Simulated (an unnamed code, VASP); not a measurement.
## B2O3 (glassy B2O3): VASP beside the unnamed code

One calculation is typed for both programs; each brings its own data sets. How far apart do they land? Of the first pair: The structure shown is the start of the unnamed-code relaxation below; VASP solves that cell, so the two are compared at the walk's first step.

Method: plane waves, with VASP 6.6.1 beside it; r2SCAN, in the unnamed code.

## Step 1: Starting point

The cell holds 130 atoms: 52 B and 78 O. Cell: a = 12.214 Å, b = 10.820 Å, c = 11.078 Å, α = 91.0°, β = 91.2°, γ = 87.1°. As first built, before any earlier steps moved the atoms or strained the cell (in the runner's words): 130 atoms (52 B, 78 O) placed at random at 1.93 g/cm^3, melted at 3000 K for 20 ps at fixed volume with the Buckingham and Coulomb pair potential of Guillot and Sator (Geochim. Cosmochim. Acta 71, 1249 (2007)) with the boron terms of Wang et al. (J. Non-Cryst. Solids 498, 294 (2018)). Quenched from 3000 K to 300 K at 20 K/ps and fixed volume, held 10 ps at zero pressure.

## Step 2: unnamed code: relaxation, r2SCAN

The unnamed code runs on its default PAW (the set named soft_2) files.

The two programs are compared at the cell with which this relaxation starts, whose forces are those of its first step.

Contents of input.yaml:

```yaml
crystal:
  lattice:
    - [12.21003, 0.29457, -0.11645]
    - [0.29457, 10.81535, -0.09835]
    - [-0.11645, -0.09835, 11.07744]
  atoms:
    - { symbol: B, position: [0.52067, 0.69306, 0.9896] }
    - { symbol: B, position: [0.41151, 0.2573, 0.62322] }
    - { symbol: B, position: [0.27987, 0.52873, 0.5538] }
    - { symbol: B, position: [0.76344, 0.24254, 0.87031] }
    - { symbol: B, position: [0.12737, 0.19309, 0.23931] }
    - { symbol: B, position: [0.87703, 0.72517, 0.95198] }
    - { symbol: B, position: [0.88281, 0.66866, 0.40884] }
    - { symbol: B, position: [0.73599, 0.31091, 0.36025] }
    - { symbol: B, position: [0.52837, 0.9492, 0.85641] }
    - { symbol: B, position: [0.308, 0.7437, 0.61649] }
    - { symbol: B, position: [0.84207, 0.45575, 0.83249] }
    - { symbol: B, position: [0.39408, 0.38503, 0.24861] }
    - { symbol: B, position: [0.03238, 0.41625, 0.19993] }
    - { symbol: B, position: [0.69695, 0.43638, 0.15891] }
    - { symbol: B, position: [0.82056, 0.0812, 0.34428] }
    - { symbol: B, position: [0.5785, 0.07262, 0.2355] }
    - { symbol: B, position: [0.02359, 0.35137, 0.90376] }
    - { symbol: B, position: [0.39423, 0.05711, 0.99259] }
    - { symbol: B, position: [0.07384, 0.96421, 0.75835] }
    - { symbol: B, position: [0.18289, 0.81916, 0.32634] }
    - { symbol: B, position: [0.01152, 0.11329, 0.93526] }
    - { symbol: B, position: [0.8893, 0.91325, 0.20279] }
    - { symbol: B, position: [0.57028, 0.83856, 0.16508] }
    - { symbol: B, position: [0.20919, 0.32991, 0.62475] }
    - { symbol: B, position: [0.4942, 0.11633, 0.446] }
    - { symbol: B, position: [0.69597, 0.10635, 0.04757] }
    - { symbol: B, position: [0.1332, 0.03024, 0.39947] }
    - { symbol: B, position: [0.05114, 0.94399, 0.07603] }
    - { symbol: B, position: [0.38206, 0.75959, 0.34804] }
    - { symbol: B, position: [0.26398, 0.66334, 0.97425] }
[... 94 atom lines left out ...]
    - { symbol: O, position: [0.10695, 0.28323, 0.63996] }
    - { symbol: O, position: [0.80182, 0.57016, 0.78843] }
    - { symbol: O, position: [0.97578, 0.87491, 0.13077] }
    - { symbol: O, position: [0.98364, 0.23672, 0.92085] }
    - { symbol: O, position: [0.16917, 0.01038, 0.71937] }
    - { symbol: O, position: [0.78304, 0.8908, 0.61521] }
kpoints:
  mp_grid: { grid: [1, 1, 1] }
hamiltonian:
  xc: r2scan
scf:
  occupations: { method: fixed }
output:
  forces: true
  eigenvalues: true
  stress: true
relax:
  f_tol: 0.05
  max_steps: 70
```

On the command line:

```sh
dft run input.yaml --threads 4 --pin off --max-ram 8192MiB --backend cpu --events-out ev --progress --plain --runs-dir out
```

Numbers of over 12 decimals in the logs are rounded to 6 here.

The log of the run:

```text
Warning: output.stress: scf.convergence.dr2_threshold = 1e-7 eV (the SCF's general default) is looser than the 1.08e-8 eV advised for a printed stress (1e-10 eV for each atom of the cell: 130, of which 108 are counted). What an SCF threshold leaves in a stress goes as its square root, and in the free energy as the threshold itself, and one threshold admits the most on a small cell: [figures from the program's tests c [...]
Engine: dft, x86_64-unknown-linux-gnu
Pseudopotentials: kind: paw
Pseudopotential: B, paw, valence charge 3, recommended cutoff 500 eV (meta_gga), B.paw
Pseudopotential: O, paw, valence charge 6, recommended cutoff 500 eV (meta_gga), O.paw
Functional definition: r2SCAN
  parameter k0 = 0.174
  parameter k1 = 0.065
  parameter a1 = 4.9479
  exchange = r2scan_x(k0 = k0, k1 = k1, a1 = a1)
  correlation = r2scan_c
Crystal: 130 atoms, lattice volume = 1461.620 Å³
Basis set: ecut = 500 eV, 37117 PW (Γ), exchange–correlation on 360×320×324 points (64 copies of the dense FFT grid, shifted against one another)
Bands: 442, of which v1, the nominal top of the filled ones, is band 312 counted from 1 (311 counted from 0)
Symmetry: 1 space group operations
Space group: P1 (ITA 1), of the structure as read, at distance tolerance 1.1e-4 Å
k-points: 1
Non-local potential: B, projectors of the file, l = 0: 2, l = 1: 2, l = 2: 1
Non-local potential: O, projectors of the file, l = 0: 2, l = 1: 2, l = 2: 1
PAW form: soft (Blöchl's): semilocal exchange-correlation on the pseudo side does not see the compensation charge
PAW frozen core: B, regenerated for the run's functional (the file was generated under x = pbe(κ = 0.804, μ = 0.219515), c = pbe(β = 0.066725))
PAW frozen core: O, regenerated for the run's functional (the file was generated under x = pbe(κ = 0.804, μ = 0.219515), c = pbe(β = 0.066725))
PAW one-centre angular grid: B, 302 points (default); XC on 160 Gauss nodes
PAW one-centre angular grid: O, 302 points (default); XC on 160 Gauss nodes
Initial density: superposition of atomic densities (neutral atoms: chi_scale 0, normalization atom), corrected by the library's trained network
Initial wavefunctions: pseudopotential atomic-orbital guess
Functional: x = r2scan, c = r2scan; τ floored in thin density (d = 2e-4 eV/Å³)
SCF iter   1: F=—  HF=-52604.208652 eV  |F-HF|=—  |Δ(HF+E_count)|=         —  Δρ=8.76e-3  dr2=9.79e-1  dr2_τ=1.56e1  ethr=1.77e-3  ⟨swp⟩=5.0  Hψ=1545  notcnv=0  defer=125
preconditioner: auto → Resta (q_TF=auto, 2.367 Å⁻¹)  ε∞=2.7  [insulator: Δε(μ)=6.555 eV  Ē_g=18.381 eV  n_scr=322 (ndim 8)  ℏωp=24.3 eV  f_vac=0.175  ε∞_Penn≈2.7]
SCF iter   2: F=—  HF=-52608.502398 eV  |F-HF|=—  |Δ(HF+E_count)|=    4.29e0  Δρ=5.27e-3  dr2=2.51e-1  dr2_τ=2.13e-2  ethr=1.57e-4  ⟨swp⟩=3.0  Hψ=832  notcnv=0  defer=127
SCF iter   3: F=—  HF=-52608.482214 eV  |F-HF|=—  |Δ(HF+E_count)|=   2.02e-2  Δρ=8.87e-4  dr2=9.30e-3  dr2_τ=3.47e-3  ethr=4.02e-5  ⟨swp⟩=3.0  Hψ=538  notcnv=0  defer=128
SCF iter   4: F=—  HF=-52608.485475 eV  |F-HF|=—  |Δ(HF+E_count)|=   3.26e-3  Δρ=2.93e-4  dr2=7.71e-4  dr2_τ=1.24e-4  ethr=1.49e-6  ⟨swp⟩=2.0  Hψ=756  notcnv=0  defer=128
SCF iter   5: F=—  HF=-52608.485712 eV  |F-HF|=—  |Δ(HF+E_count)|=   2.37e-4  Δρ=1.35e-4  dr2=2.16e-4  dr2_τ=2.79e-5  ethr=1.24e-7  ⟨swp⟩=2.0  Hψ=633  notcnv=0  defer=128
SCF iter   6: F=-52608.485773 eV  HF=-52608.485771 eV  |F-HF|=2.30e-6  |Δ(HF+E_count)|=   5.90e-5  Δρ=3.94e-5  dr2=2.35e-5  dr2_τ=1.78e-6  ethr=1.00e-8  ⟨swp⟩=17.0  Hψ=3377  notcnv=0
SCF 1 converged in 6 iterations: F = -52608.485773 eV  dr2 = 2.35e-5
  greatest PAW one-centre occupation: 0.872 electrons in one spin orbital (limit 2), on the O atom at site 60 (counted from 0), in its partial waves of l = 0
relax step   1: F+E_penalty+E_count = -52608.48577280 eV  Δ(F+E_penalty+E_count) = +0.000e0 eV  max|allowed force component| = 5.495e-1 eV/Å  Δτ_max = 0.0000 Å  (6 SCF iters, dr2 threshold 6.25e-5 eV, accepted)
Initial density: handed on by an earlier stage of this run
[...]
- { symbol: B, position: [0.209606, 0.327898, 0.619515] }
    - { symbol: B, position: [0.498129, 0.109287, 0.448271] }
    - { symbol: B, position: [0.689917, 0.097824, 0.047647] }
    - { symbol: B, position: [0.149537, 0.057773, 0.391773] }
    - { symbol: B, position: [0.052626, 0.951378, 0.095480] }
    - { symbol: B, position: [0.391717, 0.764379, 0.341578] }
    - { symbol: B, position: [0.255390, 0.664523, 0.979498] }
    - { symbol: B, position: [0.073184, 0.663035, 0.308148] }
    - { symbol: B, position: [0.654063, 0.439043, 0.527512] }
    - { symbol: B, position: [0.868940, 0.160291, 0.691377] }
    - { symbol: B, position: [0.744807, 0.766290, 0.268930] }
    - { symbol: B, position: [0.965323, 0.569078, 0.604515] }
    - { symbol: B, position: [0.707117, 0.888561, 0.932762] }
    - { symbol: B, position: [0.351651, 0.601494, 0.179330] }
    - { symbol: B, position: [0.542106, 0.462573, 0.00342998] }
    - { symbol: B, position: [0.859822, 0.542417, 0.102258] }
    - { symbol: B, position: [0.514240, 0.877056, 0.488358] }
    - { symbol: B, position: [0.422018, 0.370270, 0.820785] }
    - { symbol: B, position: [0.00694144, 0.330891, 0.635816] }
    - { symbol: B, position: [0.225266, 0.435630, 0.899904] }
    - { symbol: B, position: [0.422792, 0.770112, 0.781180] }
    - { symbol: B, position: [0.202250, 0.968460, 0.597183] }
    - { symbol: B, position: [-0.0051869, 0.744037, 0.764053] }
    - { symbol: B, position: [0.695685, 0.806215, 0.613834] }
    - { symbol: B, position: [0.314914, 0.200839, 0.148002] }
    - { symbol: B, position: [0.736646, 0.577519, 0.693351] }
    - { symbol: B, position: [0.235333, 0.884255, 0.990971] }
    - { symbol: B, position: [0.467117, 0.459506, 0.435622] }
    - { symbol: B, position: [0.810641, 0.981926, 0.559470] }
    - { symbol: O, position: [0.930204, 0.474296, 0.175223] }
    - { symbol: O, position: [0.487085, 0.040548, 0.923257] }
    - { symbol: O, position: [0.881357, 0.064155, 0.610420] }
    - { symbol: O, position: [0.471639, 0.777976, 0.428516] }
    - { symbol: O, position: [0.208185, 0.176419, 0.155821] }
    - { symbol: O, position: [0.636931, 0.124470, 0.154003] }
    - { symbol: O, position: [0.00295326, 0.633926, 0.700598] }
    - { symbol: O, position: [0.308665, 0.675282, 0.089696] }
    - { symbol: O, position: [0.445687, 0.891067, 0.772025] }
    - { symbol: O, position: [0.771360, 0.00887745, 0.445733] }
    - { symbol: O, position: [0.722838, 0.193663, 0.981654] }
    - { symbol: O, position: [0.522314, 0.804307, 0.052014] }
    - { symbol: O, position: [0.381266, 0.153042, 0.059209] }
    - { symbol: O, position: [0.482251, 0.414520, 0.322319] }
    - { symbol: O, position: [0.804801, 0.854790, 0.223964] }
    - { symbol: O, position: [0.299694, 0.249961, 0.607487] }
    - { symbol: O, position: [0.643377, 0.750190, 0.218314] }
    - { symbol: O, position: [0.983749, 0.445105, 0.590038] }
    - { symbol: O, position: [0.896771, 0.637238, 0.037589] }
    - { symbol: O, position: [0.598618, 0.389612, 0.085228] }
    - { symbol: O, position: [0.312821, 0.856071, 0.320707] }
    - { symbol: O, position: [0.718215, 0.384399, 0.257453] }
    - { symbol: O, position: [0.359423, 0.712040, 0.697532] }
    - { symbol: O, position: [0.077721, 0.334255, 0.211300] }
[...]
- { symbol: O, position: [0.903129, 0.024731, 0.293307] }
    - { symbol: O, position: [0.362827, 0.465363, 0.478956] }
    - { symbol: O, position: [0.111269, 0.279581, 0.646206] }
    - { symbol: O, position: [0.803704, 0.554133, 0.793166] }
    - { symbol: O, position: [0.980140, 0.881077, 0.150784] }
    - { symbol: O, position: [0.995838, 0.226730, 0.919384] }
    - { symbol: O, position: [0.167156, 0.00163588, 0.710943] }
    - { symbol: O, position: [0.788257, 0.875308, 0.616537] }
```

Elapsed: 4.6 min, on 4 threads of AMD EPYC 9R45 (Zen 5), shared host; peak memory 4 GiB.

## Step 3: VASP: single point, r2SCAN, start cell, pair 1

The same cell, functional and mesh now go to VASP, with its own data sets.

Lines of VASP's logs that name or quote its potential files are left out.

Contents of INCAR:

```
SYSTEM = B2O3
PREC = Accurate
ENCUT = 580
EDIFF = 1E-06
NELM = 120
ISMEAR = 0
SIGMA = 0.01
LREAL = Auto
ALGO = Normal
METAGGA = R2SCAN
LASPH = .TRUE.
NBANDS = 403
LORBIT = 11
LWAVE = .FALSE.
LCHARG = .FALSE.
ISIF = 2
GGA_COMPAT = .FALSE.
EFERMI = MIDGAP
LMIXTAU = .TRUE.
```

Contents of POSCAR:

```
B2O3
1.0
   12.2100300000      0.2945700000     -0.1164500000
    0.2945700000     10.8153500000     -0.0983500000
   -0.1164500000     -0.0983500000     11.0774400000
B O
52 78
Direct
    0.5206690493      0.6930569346      0.9895963382
    0.4115126638      0.2572986349      0.6232239552
    0.2798716634      0.5287322633      0.5538005056
    0.7634381996      0.2425357057      0.8703053923
    0.1273698301      0.1930882156      0.2393082195
    0.8770285479      0.7251712955      0.9519844451
    0.8828105054      0.6686570119      0.4088368522
    0.7359904872      0.3109127485      0.3602533041
    0.5283708408      0.9491958464      0.8564056493
    0.3080023211      0.7437025488      0.6164881070
    0.8420693955      0.4557529091      0.8324921895
    0.3940802297      0.3850329899      0.2486096641
    0.0323804354      0.4162532679      0.1999296959
    0.6969482880      0.4363824012      0.1589065558
    0.8205607360      0.0812037853      0.3442799681
    0.5785023370      0.0726237933      0.2354974748
    0.0235902856      0.3513742439      0.9037561698
    0.3942302457      0.0571125805      0.9925871983
    0.0738395399      0.9642066489      0.7583456411
    0.1828908139      0.8191618246      0.3263445526
    0.0115182884      0.1132917430      0.9352597304
    0.8893016345      0.9132466968      0.2027884591
    0.5702777420      0.8385626966      0.1650815969
    0.2091861715      0.3299129459      0.6247478360
    0.4941976253      0.1163335337      0.4459957099
    0.6959698503      0.1063457249      0.0475655739
    0.1332028214      0.0302394418      0.3994682452
    0.0511367680      0.9439929364      0.0760280879
    0.3820611513      0.7595857755      0.3480403669
    0.2639838845      0.6633401246      0.9742486012
[... 94 atom lines left out ...]
    0.1069524072      0.2832303183      0.6399592604
    0.8018212132      0.5701571627      0.7884264810
    0.9757802888      0.8749070027      0.1307681846
    0.9836422926      0.2367203822      0.9208469280
    0.1691735984      0.0103757115      0.7193738550
    0.7830396667      0.8908030065      0.6152139343
```

Contents of KPOINTS:

```
Automatic mesh
0
Gamma
1 1 1
0 0 0
```

The projector-augmented-wave data sets are B and O (PBE family, release 64).

On the command line:

```sh
export OMP_NUM_THREADS=3
mpirun -np 1 vasp_gam
```

The log of the run:

```text
[banner, memory and clock lines left out]
running    1 mpi-ranks, on    1 nodes
[...]
Offloading initialized ...    1 GPUs detected
[...]
|                                                                             |
|               ----> ADVICE to this user running VASP <----                  |
|                                                                             |
|     You enforced a specific xc type in the INCAR file but a different       |
|     [... a line on the potential file left out ...]
|     I HOPE YOU KNOW WHAT YOU ARE DOING!                                     |
|                                                                             |

 LDA part: xc-table for (None), standard interpolation
 POSCAR, INCAR and KPOINTS ok, starting setup
[...]
entering main loop
       N       E                     dE             d eps       ncg     rms          rms(c)
DAV:   1     0.590452116501E+04    0.59045E+04   -0.40989E+05   814   0.171E+03
DAV:   2    -0.931029662415E+03   -0.68356E+04   -0.65545E+04   993   0.416E+02
DAV:   3    -0.145329083553E+04   -0.52226E+03   -0.51762E+03   924   0.120E+02
DAV:   4    -0.146289354646E+04   -0.96027E+01   -0.95652E+01   924   0.175E+01
[...]
DAV:  17    -0.117001419623E+04   -0.48352E-07   -0.11195E-05   892   0.894E-03    0.558E-03
DAV:  18    -0.117001419498E+04    0.12495E-05   -0.23969E-06   684   0.629E-03    0.267E-03
DAV:  19    -0.117001419492E+04    0.64105E-07   -0.22593E-06   556   0.391E-03
   1 F= -.11700142E+04 E0= -.11700142E+04  d E =0.000000E+00
```

Parts of OUTCAR (step 3):

```text
  FREE ENERGIE OF THE ION-ELECTRON SYSTEM (eV)
  ---------------------------------------------------
  free  energy   TOTEN  =     -1170.0141949163 eV

  energy  without entropy=    -1170.0141949163  energy(sigma->0) =    -1170.01419492
```

The run ends at a pressure of -4.99 GPa, with forces up to 0.54 eV/Å.

(Part 1 of 2 ends here.)

[Lines on the potential files, build, host, timing and source positions are cut from VASP's logs without a mark.]

[Logs are printed without paths, hosts, clocks, repeated set-up lines and the standing remarks that a program may print on its own settings, such as how far it seeks lower states.]

[Hosts, paths, dates, database ids (printed as entryN), source tags and the programs' standing remarks are cut or masked in the printed files.]

[VASP runs that did not converge can be left out without a line of their own.]
